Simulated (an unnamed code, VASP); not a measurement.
## ZrSe2 in two plane-wave programs

Wanted: the spread between two codes on one cell, functional and k mesh. The cell is taken from a series of runs on this material, whose earlier steps may have relaxed, scaled, displaced or heated it; both programs get it as it stands.

Method: plane waves, with VASP 6.6.1 beside it; PBEsol, in the unnamed code.

## (1) Set-up

It takes space group P-3m1 (No. 164, trigonal). The conventional cell has a = 3.731 Å, b = 3.731 Å, c = 6.141 Å, α = 90.00°, β = 90.00°, γ = 120.00°. Zr has 6 Se at 2.68 Å nearest. Nearest to Se lie 3 Zr at 2.68 Å. Farther neighbours and most contacts between anions are not listed.

## (2) VASP: relaxation of cell and atoms, PBEsol

The relaxed volume is the usual yardstick between codes: in a stiff, nearly cubic crystal its relative difference is about their pressure difference at one cell divided by the bulk modulus.

Lines of VASP's logs that name or quote its potential files are left out.

The input, INCAR:

```
SYSTEM = ZrSe2
PREC = Accurate
ENCUT = 500
EDIFF = 1E-07
NELM = 120
ISMEAR = 0
SIGMA = 0.02
LREAL = .FALSE.
ALGO = Normal
GGA = PS
NBANDS = 18
LASPH = .TRUE.
LORBIT = 11
LWAVE = .FALSE.
LCHARG = .FALSE.
ISIF = 3
IBRION = 2
NSW = 80
EDIFFG = -0.005
GGA_COMPAT = .FALSE.
NELMIN = 4
EFERMI = MIDGAP
KPAR = 2
```

The input, POSCAR:

```
ZrSe2
1.0
    3.7307590000      0.0000000000      0.0000000000
   -1.8653790000      3.2309320000      0.0000000000
    0.0000000000      0.0000000000      6.1408410000
Zr Se
1 2
Direct
    0.0000000000      0.0000000000      0.0000000000
    0.3333332956      0.6666667698      0.2583761736
    0.6666664364      0.3333332302      0.7416239893
```

The input, KPOINTS:

```
Automatic mesh
0
Gamma
9 9 6
0 0 0
```

Potentials, in the order of the species: Zr_sv and Se (PBE family, release 64).

Started as:

```bash
$ mpirun -np 2 vasp_std
```

Numbers of over 12 decimals in the logs are rounded to 6 here.

The program printed:

```text
[banner, memory and clock lines left out]
running    2 mpi-ranks, on    1 nodes
 distrk:  each k-point on    1 cores,    2 groups
 distr:  one band on    1 cores,    1 groups

 POSCAR found type information on POSCAR ZrSe
 POSCAR found :  2 types and       3 ions
|                                                                             |
|               ----> ADVICE to this user running VASP <----                  |
|                                                                             |
|     You enforced a specific xc type in the INCAR file but a different       |
|     [... a line on the potential file left out ...]
|     I HOPE YOU KNOW WHAT YOU ARE DOING!                                     |
|                                                                             |

 LDA part: xc-table for (Slater+PW92), standard interpolation
 POSCAR, INCAR and KPOINTS ok, starting setup
 FFT: planning ... GRIDC
 FFT: planning ... GRID_SOFT
 FFT: planning ... GRID
 WAVECAR not read
 entering main loop
       N       E                     dE             d eps       ncg     rms          rms(c)
DAV:   1     0.165671388448E+03    0.16567E+03   -0.11459E+04  2232   0.118E+03
DAV:   2    -0.123160179213E+02   -0.17799E+03   -0.17447E+03  2862   0.279E+02
DAV:   3    -0.220268751490E+02   -0.97109E+01   -0.96601E+01  3576   0.593E+01
DAV:   4    -0.223348329818E+02   -0.30796E+00   -0.30765E+00  3256   0.835E+00
DAV:   5    -0.223393143968E+02   -0.44814E-02   -0.44805E-02  3326   0.916E-01    0.141E+01
DAV:   6    -0.209027048067E+02    0.14366E+01   -0.51458E+00  2540   0.124E+01    0.577E+00
DAV:   7    -0.208209659453E+02    0.81739E-01   -0.44991E-01  2668   0.372E+00    0.272E+00
DAV:   8    -0.208131681202E+02    0.77978E-02   -0.92239E-02  2890   0.178E+00    0.488E-01
DAV:   9    -0.208130165672E+02    0.15155E-03   -0.10618E-02  2500   0.757E-01    0.233E-01
DAV:  10    -0.208131535783E+02   -0.13701E-03   -0.94531E-04  3394   0.232E-01    0.107E-01
DAV:  11    -0.208131228831E+02    0.30695E-04   -0.39037E-05  2706   0.436E-02    0.240E-02
DAV:  12    -0.208131263747E+02   -0.34916E-05   -0.15791E-05  2752   0.260E-02    0.774E-03
DAV:  13    -0.208131264099E+02   -0.35247E-07   -0.71699E-07  2892   0.559E-03
   1 F= -.20813126E+02 E0= -.20813126E+02  d E =-.208131E+02
 curvature:   0.00 expect dE= 0.000E+00 dE for cont linesearch  0.000E+00
 trial: gam= 0.00000 g(F)=  0.710E-04 g(S)=  0.270E-03 ort = 0.000E+00 (trialstep = 0.100E+01)
 search vector abs. value=  0.341E-03
 bond charge predicted
       N       E                     dE             d eps       ncg     rms          rms(c)
DAV:   1    -0.208147393663E+02   -0.16130E-02   -0.54587E-02  2534   0.192E+00    0.407E-01
DAV:   2    -0.208133933861E+02    0.13460E-02   -0.39994E-03  2480   0.552E-01    0.132E-01
DAV:   3    -0.208130555991E+02    0.33779E-03   -0.13496E-03  3118   0.216E-01    0.370E-02
DAV:   4    -0.208130719895E+02   -0.16390E-04   -0.98470E-05  3740   0.536E-02    0.321E-02
DAV:   5    -0.208130854712E+02   -0.13482E-04   -0.14918E-05  3996   0.204E-02    0.142E-02
DAV:   6    -0.208130893570E+02   -0.38858E-05   -0.18206E-05  3838   0.220E-02    0.267E-03
DAV:   7    -0.208130892799E+02    0.77149E-07   -0.54703E-07  2600   0.539E-03
   2 F= -.20813089E+02 E0= -.20813089E+02  d E =0.371301E-04
 trial-energy change:    0.000037  1 .order    0.000034   -0.000341    0.000409
 step:   0.4487(harm=  0.4543)  dis= 0.00059  next Energy=   -20.813203 (dE=-0.762E-04)
 bond charge predicted
       N       E                     dE             d eps       ncg     rms          rms(c)
DAV:   1    -0.208137024238E+02   -0.61307E-03   -0.16597E-02  2510   0.106E+00    0.224E-01
DAV:   2    -0.208132876315E+02    0.41479E-03   -0.11955E-03  2456   0.302E-01    0.727E-02
DAV:   3    -0.208131846321E+02    0.10300E-03   -0.41754E-04  3134   0.120E-01    0.211E-02
DAV:   4    -0.208131921477E+02   -0.75157E-05   -0.28529E-05  3708   0.289E-02    0.177E-02
DAV:   5    -0.208131989166E+02   -0.67689E-05   -0.50616E-06  3976   0.117E-02    0.747E-03
DAV:   6    -0.208132023006E+02   -0.33840E-05   -0.51802E-06  3838   0.118E-02    0.151E-03
DAV:   7    -0.208132024091E+02   -0.10854E-06   -0.14305E-07  2188   0.284E-03    0.469E-04
DAV:   8    -0.208132024503E+02   -0.41167E-07   -0.86268E-09  1346   0.759E-04
   3 F= -.20813202E+02 E0= -.20813202E+02  d E =-.760404E-04
 curvature:  -0.23 expect dE=-0.369E-06 dE for cont linesearch -0.315E-08
 trial: gam=-0.00161 g(F)=  0.102E-05 g(S)=  0.610E-06 ort = 0.217E-05 (trialstep = 0.890E+00)
 search vector abs. value=  0.162E-05
 reached required accuracy - stopping structural energy minimisation
```

OUTCAR, selected parts (step 2):

```text
ion  position               nearest neighbor table
   1  0.000  0.000  0.000-   3 2.68   2 2.68   3 2.68   3 2.68   2 2.68   2 2.68
   2  0.333  0.667  0.258-   1 2.68   1 2.68   1 2.68
   3  0.667  0.333  0.742-   1 2.68   1 2.68   1 2.68

  LATTYP: Found a hexagonal cell.
 ALAT       =     3.7307590000
 C/A-ratio  =     1.6460031323

 Subroutine GETGRP returns: Found 12 space group operations
 (whereof 12 operations were pure point group operations)

The static configuration has the point symmetry D_3d.

 Found     62 irreducible k-points:

   k-points           NKPTS =     62   k-points in BZ     NKDIM =     62   number of bands    NBANDS=     18

   dimension x,y,z NGX =    28 NGY =   28 NGZ =   48
   dimension x,y,z NGXF=    56 NGYF=   56 NGZF=   96

   ENCUT  =  500.0 eV  36.75 Ry    6.06 a.u.   6.80  6.80 11.20*2*pi/ulx,y,z

   NELECT =      24.0000    total number of electrons

 k-points in reciprocal lattice and weights: Automatic mesh
   0.00000000  0.00000000  0.00000000       0.002
   0.11111111 -0.00000000  0.00000000       0.012
   0.22222222 -0.00000000  0.00000000       0.012
   0.33333333 -0.00000000  0.00000000       0.012
   0.44444444 -0.00000000  0.00000000       0.012
   0.11111111  0.11111111  0.00000000       0.012
   0.22222222  0.11111111  0.00000000       0.025
   0.33333333  0.11111111  0.00000000       0.025
   0.44444444  0.11111111  0.00000000       0.012
[...]
0.33333333  0.22222222  0.50000000       0.025
   0.33333333  0.33333333  0.50000000       0.004

 average (electrostatic) potential at core
       1 -79.4689       2 -52.9587       3 -52.9587

 E-fermi :   4.6891

 k-point     1 :       0.0000    0.0000    0.0000
  band No.  band energies     occupation
    ...
      8       1.9446      2.00000
      9       1.9446      2.00000
     10       4.5923      2.00000
     11       4.6207      2.00000
     12       4.6208      2.00000
     13       5.6325      0.00000
     14       5.6325      0.00000
     15       5.9352      0.00000
     16       8.8171      0.00000
     17       8.8171      0.00000
    ...

 k-point     2 :       0.1111   -0.0000    0.0000
  band No.  band energies     occupation
    ...
      8       1.7431      2.00000
      9       2.0081      2.00000
     10       3.6023      2.00000
     11       4.1653      2.00000
     12       4.5382      2.00000
     13       5.6507      0.00000
     14       6.0885      0.00000
     15       6.1901      0.00000
     16       8.4676      0.00000
     17       8.8096      0.00000
    ...

 k-point     3 :       0.2222   -0.0000    0.0000
  band No.  band energies     occupation
    ...
      8       1.4032      2.00000
      9       2.0869      2.00000
     10       2.1325      2.00000
     11       3.5962      2.00000
     12       4.0209      2.00000
     13       5.3843      0.00000
     14       6.6230      0.00000
     15       6.6552      0.00000
     16       8.7586      0.00000
     17       8.9856      0.00000
    ...

  Total        0.0003969      0.0003969     -0.0061321      0.0000000      0.0000000     -0.0000000
  in kB        0.0085762      0.0085762     -0.1325154      0.0000000      0.0000000     -0.0000000
  external PRESSURE =      -0.0384544 kB  Pullay stress =       0.0000000 kB

  energy-cutoff  :      500.00
  volume of cell :       74.14
      direct lattice vectors                 reciprocal lattice vectors
     3.732783669  0.000000000  0.000000000     0.267896586  0.154670128 -0.000000000
    -1.866391334  3.232685414 -0.000000000    -0.000000000  0.309340338  0.000000000
     0.000000000  0.000000000  6.144113545    -0.000000000  0.000000000  0.162757409

 POSITION                                       TOTAL-FORCE (eV/Angst)
 -----------------------------------------------------------------------------------
     -0.00000      0.00000     -0.00000         0.000000      0.000000      0.000000
      0.00000      2.15512      1.58808         0.000000     -0.000000      0.003247
      1.86639      1.07756      4.55603        -0.000000      0.000000     -0.003247
 -----------------------------------------------------------------------------------
    total drift:                                0.000353     -0.000000     -0.000338

  FREE ENERGIE OF THE ION-ELECTRON SYSTEM (eV)
  ---------------------------------------------------
  free  energy   TOTEN  =       -20.8132024503 eV

  energy  without entropy=      -20.8132024495  energy(sigma->0) =      -20.81320245

 reached required accuracy - stopping structural energy minimisation

 total charge
# of ion       s       p       d       tot
------------------------------------------
    1        2.172   6.008   1.495   9.676
    2        1.465   2.388   0.030   3.884
    3        1.465   2.388   0.030   3.884
--------------------------------------------------
tot          5.102  10.784   1.556  17.443

[... 3 further parts left out ...]
```

CONTCAR:

```
ZrSe2
   1.00000000000000
     3.7327836687616509    0.0000000003133258    0.0000000000000000
    -1.8663913338381293    3.2326854143121908   -0.0000000000000000
     0.0000000000000000    0.0000000000000000    6.1441135452108346
  Zr              Se
     1     2
Direct
     0.0000000000000000    0.0000000000000000    0.0000000000000000
     0.3333332955999992    0.6666667698000026    0.2584719256401415
     0.6666664363999999    0.3333332301999974    0.7415282372598596
```

The run keeps the 12 symmetry operations of its start, so it cannot find a distortion of lower symmetry.

## (3) the unnamed code: relaxation of cell and atoms, PBEsol

The unnamed code runs on its default PAW (the set named soft_2) files.

The same cell, functional, mesh and smearing now go to the unnamed code, which takes its cutoff from its data sets.

The input, input.yaml:

```yaml
crystal:
  lattice:
    - [3.7307586664, 0.0, 0.0]
    - [-1.8653793332, 3.2309317805, 0.0]
    - [0.0, 0.0, 6.1408413863]
  atoms:
    - { symbol: Zr, position: [0.0, 0.0, 0.0] }
    - { symbol: Se, position: [0.3333333333, 0.6666666667, 0.2583761214] }
    - { symbol: Se, position: [0.6666666667, 0.3333333333, 0.7416238786] }
kpoints:
  mp_grid: { grid: [9, 9, 6] }
hamiltonian:
  xc: pbesol
scf:
  occupations: { method: gaussian, width: 0.02 }
output:
  forces: true
  stress: true
  eigenvalues: true
relax:
  adjacent_minimum: "off"
  f_tol: 0.001
  max_steps: 60
  cell: { stress_tol: 0.01 }
```

Started as:

```bash
$ dft run input.yaml --threads 4 --pin off --max-ram 16384MiB --backend cpu --events-out ev --progress --plain --runs-dir out
```

The program printed:

```text
Engine: dft, aarch64-unknown-linux-gnu
Pseudopotentials: kind: paw
Pseudopotential: Zr, paw, valence charge 12, recommended cutoff 420 eV (normal), Zr.paw
Pseudopotential: Se, paw, valence charge 16, recommended cutoff 420 eV (normal), Se.paw
Functional definition: PBEsol
  exchange = pbesol_x
  correlation = pbesol_c
Crystal: 3 atoms, lattice volume = 74.021 Å³
Basis set: ecut = 420 eV, 1449 PW (Γ), exchange–correlation on 50×50×90 points (8 copies of the dense FFT grid, shifted against one another)
Bands: 27, of which v1, the nominal top of the filled ones, is band 22 counted from 1 (21 counted from 0)
Symmetry: 12 space group operations
Space group: P-3m1 (ITA 164), of the structure as read, at distance tolerance 4.2e-5 Å
k-points: 62 of 486
Non-local potential: Zr, projectors of the file, l = 0: 3, l = 1: 2, l = 2: 2, l = 3: 2
Non-local potential: Se, projectors of the file, l = 0: 2, l = 1: 2, l = 2: 3, l = 3: 1
PAW form: soft (Blöchl's): semilocal exchange-correlation on the pseudo side does not see the compensation charge
PAW frozen core: Zr, regenerated for the run's functional, and the local potential with it (the file was generated under x = pbe(κ = 0.804, μ = 0.219515), c = pbe(β = 0.066725))
PAW frozen core: Se, regenerated for the run's functional, and the local potential with it (the file was generated under x = pbe(κ = 0.804, μ = 0.219515), c = pbe(β = 0.066725))
PAW one-centre angular grid: Zr, 590 points (default); XC on 64 Gauss nodes
PAW one-centre angular grid: Se, 590 points (default); XC on 64 Gauss nodes
Initial density: superposition of atomic densities (neutral atoms: chi_scale 0, normalization atom), corrected by the library's trained network
Initial wavefunctions: pseudopotential atomic-orbital guess
Functional: x = pbesol(κ = 0.804, μ = 0.123457), c = pbesol(β = 0.046)
SCF iter   1: F=—  HF=-14981.083348 eV  |F-HF|=—  |Δ(HF+E_count)|=         —  Δρ=2.29e-3  dr2=4.36e-3  ethr=1.77e-3  ⟨swp⟩=6.0  Hψ=6557  notcnv=0
preconditioner: auto → Resta (q_TF=auto, 2.502 Å⁻¹)  ε∞=5.7  [insulator: Δε(μ)=0.126 eV  Ē_g=7.997 eV  σ=0.020 eV  W_gap=1.00  n_scr=22 (ndim 8)  ℏωp=17.3 eV  f_vac=0.042  D(μ)=0.00/eV (n_scr^D=0)  ε∞_Penn≈5.7]
SCF iter   2: F=—  HF=-14981.082356 eV  |F-HF|=—  |Δ(HF+E_count)|=   9.92e-4  Δρ=1.25e-3  dr2=1.02e-3  ethr=9.91e-6  ⟨swp⟩=2.1  Hψ=3744  notcnv=0  defer=60
SCF iter   3: F=—  HF=-14981.082407 eV  |F-HF|=—  |Δ(HF+E_count)|=   5.15e-5  Δρ=5.74e-4  dr2=2.67e-4  ethr=2.32e-6  ⟨swp⟩=2.1  Hψ=1932  notcnv=0  defer=60
SCF iter   4: F=—  HF=-14981.082456 eV  |F-HF|=—  |Δ(HF+E_count)|=   4.87e-5  Δρ=1.11e-4  dr2=1.80e-5  ethr=6.08e-7  ⟨swp⟩=2.0  Hψ=2110  notcnv=0  defer=60
SCF iter   5: F=—  HF=-14981.082459 eV  |F-HF|=—  |Δ(HF+E_count)|=   2.94e-6  Δρ=3.93e-5  dr2=1.19e-6  ethr=4.10e-8  ⟨swp⟩=2.0  Hψ=2042  notcnv=0  defer=60
SCF iter   6: F=—  HF=-14981.082461 eV  |F-HF|=—  |Δ(HF+E_count)|=   1.55e-6  Δρ=1.41e-5  dr2=1.84e-7  ethr=2.72e-9  ⟨swp⟩=2.0  Hψ=2932  notcnv=0  defer=60
SCF iter   7: F=-14981.082461 eV  HF=-14981.082461 eV  |F-HF|=3.77e-9  |Δ(HF+E_count)|=   3.03e-7  Δρ=2.71e-6  dr2=1.11e-8  ethr=2.27e-10  ⟨swp⟩=7.0  Hψ=6535  notcnv=0
SCF 1 converged in 7 iterations: F = -14981.082461 eV  dr2 = 1.11e-8
  greatest PAW one-centre occupation: 1.000 electrons in one spin orbital (limit 2), on the Se atom at site 2 (counted from 0), in its partial waves of l = 2
relax step   1: F+E_penalty+E_count = -14981.08246094 eV  Δ(F+E_penalty+E_count) = +0.000e0 eV  max|allowed force component| = 9.337e-4 eV/Å  Δτ_max = 0.0000 Å  P = -0.009 GPa  Ω = 74.021 Å³  (7 SCF iters, dr2 threshold 1.00e-7 eV, accepted)
[...]
relax step   2: F+E_penalty+E_count = -14981.08246559 eV  Δ(F+E_penalty+E_count) = -4.650e-6 eV  max|allowed force component| = 1.981e-3 eV/Å  Δτ_max = 0.0003 Å  P = +0.006 GPa  Ω = 73.996 Å³  energy of the carried Pulay correction = +3.001e-6 eV  (5 SCF iters, dr2 threshold 1.22e-9 eV, accepted)
[...]
relax step   3: F+E_penalty+E_count = -14981.08246892 eV  Δ(F+E_penalty+E_count) = -3.332e-6 eV  max|allowed force component| = 5.084e-4 eV/Å  Δτ_max = 0.0007 Å  P = +0.002 GPa  Ω = 73.971 Å³  energy of the carried Pulay correction = +5.926e-6 eV  (6 SCF iters, dr2 threshold 2.45e-10 eV, accepted)
[...]
relax step   4: F+E_penalty+E_count = -14981.08246134 eV  Δ(F+E_penalty+E_count) = +7.589e-6 eV  max|allowed force component| = 5.125e-4 eV/Å  Δτ_max = 0.0000 Å  P = +0.002 GPa  Ω = 73.971 Å³  stress off target by 3.19e-3 GPa  SCF on the basis re-selected at this cell (its energy is not comparable with the rows above)  (5 SCF iters)
basis re-selected at this cell: Δ(F+E_penalty+E_count) = +7.589e-6 eV, ΔP = +0.000 GPa vs the last step (what re-selecting the basis moved, of the pressure what is left beyond the Pulay correction that the steps carried, after the strain that the cell walked since its last selection, with what the two solves' SCF thresholds leave and, on support functions, any second-order correction that the steps lacked; it is no m [...]
SCF converged after 5 iterations
Free energy (F): -14981.082461 eV
Harris-Foulkes:  -14981.082461 eV  (|F-HF|=3.64e-12)
Internal energy: -14981.082461 eV  (E = F + TS)
E sigma→0 (E₀):  -14981.082461 eV
Fermi energy:    9.373539 eV
--- Per-component energies (eV) ---
  E_band       = -876.470703
  E_kinetic    = 571.016426
  E_local      = -5705.722419  (includes V_loc(G=0)·N_el)
  E_nonlocal   = -1106.100552
  E_hartree    = 2698.200204
  E_xc         = -368.316254
  E_vxc        = -388.034687  (∫ρ·V_xc dr)
  E_paw        = -6634.565520  (= ΣΔE_a)
  E_vpaw       = 355.971317  (= ΣTr[D̂ρ^β])
  E_aug_tail   = -0.001164  (compensation charges beyond the density's cutoff)
  E_ewald      = -4437.775803
  E_core_change = 2.182621  (= ΣΔE_core)
  E_smearing   = -0.000000  (= −TS)
  E_closure    = -0.000000  (closes the sum)
  Σ components = -14981.082461   (vs F -14981.082461, Δ=0.00e0)
--- Forces (eV/Å), atoms counted from 1 ---
  atom   1  Zr     0.00000000     0.00000000     0.00000000
  atom   2  Se     0.00000000     0.00000000    -0.00051252
  atom   3  Se    -0.00000000    -0.00000000     0.00051252
  max |Σ_I F_I| component: 9.25e-18 eV/Å
--- Stress (GPa, compression-positive) ---
        0.003191       0.000000       0.000000
        0.000000       0.003191      -0.000000
        0.000000      -0.000000      -0.000674
  P = ⅓ Tr σ = 0.0019 GPa (0.019 kbar)
--- Band table (eV; the first three rows and the last of 62) ---
  k-point 0: bands = [... 18 lower, 6.6249, 9.2781, 9.3043, 9.3043, 10.3195, 10.3195, 10.6231, 13.5059, ... 1 higher]
  k-point 1: bands = [... 18 lower, 6.6396, 8.6411, 9.2491, 9.2491, 10.3114, 10.3114, 10.8829, 13.6206, ... 1 higher]
  k-point 2: bands = [... 18 lower, 6.6701, 7.5697, 9.1422, 9.1422, 10.2946, 10.2946, 11.0901, 13.8598, ... 1 higher]
  k-point 61: bands = [... 18 lower, 5.8332, 6.6752, 7.1501, 7.1501, 11.1509, 11.3680, 11.3680, 14.3167, ... 1 higher]
--- Relaxed structure (3 steps of the walk, 3 accepted, 1 SCFs on fresh bases) ---
  F+E_penalty+E_count = -14981.08246134 eV   max|allowed force component| = 5.125e-4 eV/Å   (the final SCF, on the basis selected at the relaxed cell)
  cell:  # Å, volume = 73.9713 Å³
    - [3.730702, 0.0, 0]
    - [-1.865351, 3.230883, 0]
    - [0, 0, 6.136931]
  atoms:
    - { symbol: Zr, position: [0, 0, 0] }
    - { symbol: Se, position: [0.333333, 0.666667, 0.258526] }
    - { symbol: Se, position: [0.666667, 0.333333, 0.741474] }
```

Wall time 7.6 s (4 threads of Arm Neoverse V1, shared host); peak memory 0.46 GiB.

In the SCF lines HF is the Harris–Foulkes energy and dr2 the Hartree energy of the density residual, in eV; the loop may stop once dr2 is under the threshold and the program's other checks hold. Hψ counts applications of the Hamiltonian.

## (4) Side by side

Known differences besides the potentials themselves: the data sets hold 44 valence electrons in the unnamed code (on its default PAW (the set named soft_2) files) and 24 in VASP; the cutoff is 420 eV in the unnamed code and 500 eV in VASP; the unnamed code makes its cores anew for this functional, VASP keeps those of its PBE data sets; the unnamed code adds a Pulay correction to the stress that steers its cell, VASP none. Total energies have different zeros and are not compared.

Compared:

| quantity | unnamed code | VASP | difference |
| --- | --- | --- | --- |
| volume (Å³) | 73.97 | 74.14 | -0.23 % |
| edge a after relaxation, in the typed setting (Å) | 3.731 | 3.733 | -0.06 % |
| edge c after relaxation, in the typed setting (Å) | 6.137 | 6.144 | -0.12 % |

## (5) Results

| Item | Value |
| --- | --- |
| difference in volume (relaxation of cell and atoms, PBEsol) | -0.23 % |

What this shows: The difference in volume is -0.23 % (relaxation of cell and atoms, PBEsol), within the 1.2 % picked in this series as the mark of a large difference, as far as the stopping tolerances let one tell. The data sets hold unlike numbers of valence electrons (44 in the unnamed code and 24 in VASP), so part of the differences may come from the potentials. Such differences can come from data sets, numerical settings and the points named under the comparisons, not from the functional's error against experiment.

[Lines on the potential files, build, host, timing and source positions are cut from VASP's logs without a mark.]

[Logs are printed without paths, hosts, clocks, repeated set-up lines and the standing remarks that a program may print on its own settings, such as how far it seeks lower states.]

[Hosts, paths, dates, database ids (printed as entryN), source tags and the programs' standing remarks are cut or masked in the printed files.]

[VASP runs that did not converge can be left out without a line of their own.]
